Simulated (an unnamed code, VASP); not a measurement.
# Cross-check of Se between VASP and the unnamed code, part 2 of 2

Wanted: the spread between two codes on one cell, functional and k mesh. The cell is taken from a series of VASP runs on this material, whose earlier steps may have relaxed, scaled or displaced it; both programs get it as it stands.

VASP 6.6.1 and the unnamed code.

So far: Starting point; the unnamed code: band structure, HSE06.

## (3) VASP: band structure, HSE06

Level of this step: HSE06; plane waves and PAW (Se) (VASP).

The same cell, functional, mesh and smearing now go to VASP, with its own data sets and cutoff.

Lines of VASP's logs that name or quote its potential files are left out.

The run reads the wave functions of an earlier VASP run, which isn't shown here.

INCAR

```
SYSTEM = Se
PREC = Accurate
ENCUT = 400
EDIFF = 1E-06
NELM = 100
ISMEAR = 0
SIGMA = 0.02
LREAL = .FALSE.
ALGO = Normal
LHFCALC = .TRUE.
AEXX = 0.25
GGA = PE
HFSCREEN = 0.2
LASPH = .TRUE.
NBANDS = 15
PRECFOCK = Fast
LORBIT = 11
LWAVE = .FALSE.
LCHARG = .FALSE.
KPAR = 4
ISIF = 2
```

POSCAR

```
Se
1.0
    4.3551700620      0.0000000000      0.0000000000
   -2.1775850310      3.7716879110      0.0000000000
    0.0000000000      0.0000000000      4.9494500000
Se
3
Direct
    0.2329604053      0.0000000000      0.1666666670
    0.0000000000      0.2329604053      0.8333333330
    0.7670395947      0.7670395947      0.5000000000
```

KPOINTS

```
Automatic mesh
0
Gamma
4 4 4
0 0 0
```

KPOINTS_OPT

```
Line mode
8
Line-mode
Reciprocal
  0.00000000   0.00000000   0.00000000 GAMMA
  0.50000000   0.00000000   0.00000000 M

  0.50000000   0.00000000   0.00000000 M
  0.33333333   0.33333333   0.00000000 K

  0.33333333   0.33333333   0.00000000 K
  0.00000000   0.00000000   0.00000000 GAMMA

  0.00000000   0.00000000   0.00000000 GAMMA
  0.00000000   0.00000000   0.50000000 A

  0.00000000   0.00000000   0.50000000 A
  0.50000000   0.00000000   0.50000000 L

  0.50000000   0.00000000   0.50000000 L
  0.33333333   0.33333333   0.50000000 H

  0.33333333   0.33333333   0.50000000 H
  0.00000000   0.00000000   0.50000000 A

  0.50000000   0.00000000   0.50000000 L
  0.50000000   0.00000000   0.00000000 M

  0.33333333   0.33333333   0.00000000 K
  0.33333333   0.33333333   0.50000000 H
```

The projector-augmented-wave data sets are Se (PBE family, release 64).

Command:

```bash
$ mpirun -np 4 vasp_std
```

Numbers of over 12 decimals in the logs are rounded to 6 here.

Log:

```text
[banner, memory and clock lines left out]
running    4 mpi-ranks, on    1 nodes
 distrk:  each k-point on    1 cores,    4 groups
 distr:  one band on    1 cores,    1 groups

 POSCAR found type information on POSCAR Se
 POSCAR found :  1 types and       3 ions
 LDA part: xc-table for (Slater+PW92), standard interpolation
 found WAVECAR, reading the header
 POSCAR, INCAR and KPOINTS ok, starting setup
 FFT: planning ... GRIDC
 FFT: planning ... GRID_SOFT
 FFT: planning ... GRID
 reading WAVECAR
 the WAVECAR file was read successfully
 initial charge from wavefunction
 entering main loop
       N       E                     dE             d eps       ncg     rms          rms(c)
DAV:   1    -0.132394242208E+02   -0.13239E+02   -0.70867E-01   390   0.606E+00    0.198E+00
DAV:   2    -0.132498674078E+02   -0.10443E-01   -0.32693E-02   397   0.106E+00    0.128E+00
DAV:   3    -0.132474156062E+02    0.24518E-02   -0.25230E-03   509   0.298E-01    0.737E-01
DAV:   4    -0.132465699978E+02    0.84561E-03   -0.80327E-04   488   0.179E-01    0.390E-01
DAV:   5    -0.132463252346E+02    0.24476E-03   -0.19056E-04   474   0.906E-02    0.210E-01
DAV:   6    -0.132462516238E+02    0.73611E-04   -0.47362E-05   467   0.461E-02    0.115E-01
DAV:   7    -0.132462302232E+02    0.21401E-04   -0.14190E-05   467   0.255E-02    0.623E-02
DAV:   8    -0.132462246300E+02    0.55932E-05   -0.45172E-06   460   0.146E-02    0.336E-02
DAV:   9    -0.132462235425E+02    0.10875E-05   -0.13404E-06   265   0.830E-03    0.183E-02
DAV:  10    -0.132462235801E+02   -0.37647E-07   -0.55348E-07   272   0.571E-03
   1 F= -.13246224E+02 E0= -.13246224E+02  d E =-.965812E-26
 Start KPOINTS_OPT (optional k-point list driver)
k-point batch [1-13\72]
       N       E                     dE             ncg
DAV:   1     0.992986442531E+02   -0.37189E+04      390
DAV:   2    -0.979301495386E+03   -0.10786E+04      488
DAV:   3    -0.109541396443E+04   -0.11611E+03      460
DAV:   4    -0.109731401591E+04   -0.19001E+01      523
DAV:   5    -0.109732973088E+04   -0.15715E-01      495
DAV:   6    -0.109732985299E+04   -0.12211E-03      474
DAV:   7    -0.109732985447E+04   -0.14822E-05      409
DAV:   8    -0.109732985453E+04   -0.58396E-07      363
[...]
k-point batch [66-72\72]
       N       E                     dE             ncg
DAV:   1     0.261318979877E+04   -0.38438E+04      210
DAV:   2     0.205894926993E+04   -0.55424E+03      280
DAV:   3     0.200361980105E+04   -0.55329E+02      231
DAV:   4     0.200275372620E+04   -0.86607E+00      280
DAV:   5     0.200274579819E+04   -0.79280E-02      259
DAV:   6     0.200274573236E+04   -0.65828E-04      252
DAV:   7     0.200274573167E+04   -0.69292E-06      203
```

From OUTCAR (step 3):

```text
ion  position               nearest neighbor table
   1  0.233  0.000  0.167-   3 2.41   2 2.41
   2  0.000  0.233  0.833-   3 2.41   1 2.41
   3  0.767  0.767  0.500-   2 2.41   1 2.41

  LATTYP: Found a hexagonal cell.
 ALAT       =     4.3551700620
 C/A-ratio  =     1.1364538995

 Subroutine GETGRP returns: Found  6 space group operations
 (whereof  2 operations were pure point group operations)

The static configuration has the point symmetry C_2 .
 The point group associated with its full space group is D_3 .

 Found     13 irreducible k-points:

   k-points           NKPTS =     13   k-points in BZ     NKDIM =     64   number of bands    NBANDS=     15

   dimension x,y,z NGX =    28 NGY =   28 NGZ =   32
   dimension x,y,z NGXF=    56 NGYF=   56 NGZF=   64

   ENCUT  =  400.0 eV  29.40 Ry    5.42 a.u.   7.10  7.10  8.07*2*pi/ulx,y,z

   NELECT =      18.0000    total number of electrons

 k-points in reciprocal lattice and weights: Automatic mesh
   0.00000000  0.00000000  0.00000000       0.016
   0.25000000  0.00000000  0.00000000       0.094
   0.50000000  0.00000000  0.00000000       0.047
   0.25000000  0.25000000  0.00000000       0.094
   0.00000000  0.00000000  0.25000000       0.031
   0.25000000  0.00000000  0.25000000       0.094
   0.00000000  0.25000000  0.25000000       0.094
   0.50000000  0.00000000  0.25000000       0.094
   0.25000000  0.25000000  0.25000000       0.188
   0.00000000  0.00000000  0.50000000       0.016
   0.25000000  0.00000000  0.50000000       0.094
   0.50000000  0.00000000  0.50000000       0.047
   0.25000000  0.25000000  0.50000000       0.094

  exchange ACFDT corr.  =         0.00000000  see jH, gK, PRB 81, 115126

 average (electrostatic) potential at core
       1 -52.5834       2 -52.5834       3 -52.5834

 E-fermi :   2.3987

 k-point     1 :       0.0000    0.0000    0.0000
  band No.  band energies     occupation
    ...
      5      -1.7342      2.00000
      6      -1.7342      2.00000
      7      -0.0821      2.00000
      8      -0.0821      2.00000
      9       1.5691      2.00000
     10       4.8132      0.00000
     11       4.8132      0.00000
     12       5.0103      0.00000
     13       9.4354      0.00000
     14       9.6147      0.00000
    ...

 k-point     2 :       0.2500    0.0000    0.0000
  band No.  band energies     occupation
    ...
      5      -2.3774      2.00000
      6      -1.7326      2.00000
      7       0.0349      2.00000
      8       0.4984      2.00000
      9       1.2191      2.00000
     10       4.7461      0.00000
     11       4.8629      0.00000
     12       5.6413      0.00000
     13       8.9331      0.00000
     14       9.4617      0.00000
    ...

 k-point     3 :       0.5000    0.0000    0.0000
  band No.  band energies     occupation
    ...
      5      -2.7872      2.00000
      6      -1.6250      2.00000
      7      -0.9664      2.00000
      8       0.3939      2.00000
      9       1.0541      2.00000
     10       4.8008      0.00000
     11       5.1244      0.00000
     12       7.1545      0.00000
     13       8.1549      0.00000
     14      10.9494      0.00000
    ...

  Total       -0.4598045     -0.4598045     -0.7701182      0.0000000      0.0000000      0.0000000
  in kB       -9.0612064     -9.0612064    -15.1764492      0.0000000      0.0000000      0.0000000
  external PRESSURE =     -11.0996207 kB  Pullay stress =       0.0000000 kB

  energy-cutoff  :      400.00
  volume of cell :       81.30
      direct lattice vectors                 reciprocal lattice vectors
     4.355170062  0.000000000  0.000000000     0.229612159  0.132566642  0.000000000
    -2.177585031  3.771687911  0.000000000     0.000000000  0.265133283  0.000000000
     0.000000000  0.000000000  4.949450000     0.000000000  0.000000000  0.202042651

 POSITION                                       TOTAL-FORCE (eV/Angst)
 -----------------------------------------------------------------------------------
      1.01458      0.00000      0.82491        -0.658869     -0.000000     -0.000000
     -0.50729      0.87865      4.12454         0.329434     -0.570597      0.000000
      1.67029      2.89303      2.47472         0.329434      0.570597     -0.000000
 -----------------------------------------------------------------------------------
    total drift:                                0.000001      0.000001     -0.000000

  FREE ENERGIE OF THE ION-ELECTRON SYSTEM (eV)
  ---------------------------------------------------
  free  energy   TOTEN  =       -13.2462235801 eV

  energy  without entropy=      -13.2462235801  energy(sigma->0) =      -13.24622358

 total charge
# of ion       s       p       d       tot
------------------------------------------
    1        1.527   2.188   0.054   3.769
    2        1.527   2.188   0.054   3.769
    3        1.527   2.188   0.054   3.769
--------------------------------------------------
tot          4.580   6.564   0.162  11.307

[... 3 further parts left out ...]
```

The run ends at a pressure of -1.11 GPa, with forces up to 0.66 eV/Å.

## (4) Side by side

Known differences besides the potentials themselves: exact exchange at q = 0 is treated differently, which shows on coarse meshes; VASP keeps PBE cores, the unnamed code makes them for the functional; the data sets hold 48 valence electrons in the unnamed code (default PAW (the set named soft_2) files) and 18 in VASP; the cutoff is 420 eV in the unnamed code and 400 eV in VASP; VASP takes a coarser grid for exact exchange (PRECFOCK = Fast). Total energies have different zeros and are not compared.

Compared:

```
                     quantity  unnamed  VASP  difference
               pressure (GPa)   -0.90  -1.11       +0.21
gap over the path points (eV)   1.712  1.724      -0.012
```

Forces (eV/Å; atoms numbered as in POSCAR):

| atom | unnamed code x, y, z | VASP x, y, z |
| --- | --- | --- |
| Se1 | -0.623, 0.000, 0.000 | -0.659, 0.000, 0.000 |
| Se2 | 0.311, -0.539, 0.000 | 0.329, -0.571, 0.000 |
| Se3 | 0.311, 0.539, 0.000 | 0.329, 0.571, 0.000 |

Levels at points of the path, from each program's valence-band top (eV; 4 filled, then empty):

```csv
k (reciprocal lattice),unnamed code,VASP
0.000 0.000 0.000,-4.00 -2.34 -2.34 -0.69 2.56 2.56 2.75,-3.99 -2.34 -2.34 -0.69 2.56 2.56 2.76
0.429 0.000 0.000,-3.97 -3.04 -1.86 -1.19 2.54 2.84 4.71,-3.95 -3.03 -1.86 -1.19 2.55 2.85 4.70
0.405 0.190 0.000,-3.54 -3.18 -2.38 -1.73 3.12 3.62 4.60,-3.53 -3.17 -2.37 -1.72 3.12 3.62 4.60
0.190 0.190 0.000,-3.73 -2.52 -1.93 -1.43 2.87 3.10 3.64,-3.72 -2.51 -1.92 -1.43 2.87 3.10 3.65
0.000 0.000 0.071,-3.88 -2.38 -2.25 -0.72 2.50 2.51 2.68,-3.87 -2.38 -2.24 -0.72 2.50 2.51 2.70
0.000 0.000 0.429,-3.59 -2.02 -1.66 -1.43 1.71 1.80 1.95,-3.58 -2.02 -1.65 -1.43 1.72 1.81 1.96
0.000 0.000 0.500,-3.62 -1.85 -1.85 -1.39 1.72 1.72 1.93,-3.61 -1.85 -1.85 -1.39 1.73 1.73 1.93
0.429 0.000 0.500,-4.55 -2.25 -1.61 -0.16 2.49 3.33 3.66,-4.54 -2.24 -1.61 -0.16 2.48 3.33 3.66
0.500 0.000 0.500,-4.59 -2.27 -1.63 0.00 2.46 3.40 3.67,-4.58 -2.26 -1.62 0.00 2.44 3.40 3.67
0.381 0.238 0.500,-5.35 -1.16 -0.81 -0.11 1.95 3.31 3.46,-5.33 -1.16 -0.80 -0.11 1.95 3.31 3.46
```

The forces differ by 21 meV/Å r.m.s., which is 5.5 % of the r.m.s. force of 0.38 eV/Å (both taken over all components). Among the levels compared at these points, filled levels agree within 19 meV and empty ones within 14 meV.

## (5) What the set-up changes

Further runs change the set-up of one program: the unnamed code's method, potentials or start, or VASP's data sets, cutoff or form of LDA. The table gives the unnamed code less VASP for each quantity, since a change that brings one quantity closer may part another.

```
                                    run  r.m.s. force difference (meV/Å)  pressure (GPa)  gap over the path points (eV)
                               as above                               21            0.21                         -0.012
                   cores kept as stored                               20            0.20                         -0.011
The unnamed code's larger PAW set (cutoff 580 eV)                               19            0.20                        -0.0045
```

Wall times of the further runs, in the table's order: the unnamed code 41 s and the unnamed code 2.9 min, on 4 threads of Intel Xeon at 2.60GHz (Ice Lake), shared host.

## (6) What came out

```
r.m.s. force difference (band structure, HSE06) : 5.5 % of the r.m.s. force
```

The r.m.s. force difference is 5.5 % of the r.m.s. force (band structure, HSE06), beyond the 3 % picked in this series as the mark of a large difference. Band structure, HSE06, the unnamed code's larger PAW set (cutoff 580 eV): the difference in gap over the path points goes from -0.012 to -0.0045 eV. 1 further run of this series is not shown here. How closely two codes agree says nothing of how well the functional describes the real material.

[Lines on the potential files, build, host, timing and source positions are cut from VASP's logs without a mark.]

[Logs are printed without paths, hosts, clocks, repeated set-up lines and the standing remarks that a program may print on its own settings, such as how far it seeks lower states.]

[Hosts, paths, dates, database ids (printed as entryN), source tags and the programs' standing remarks are cut or masked in the printed files.]
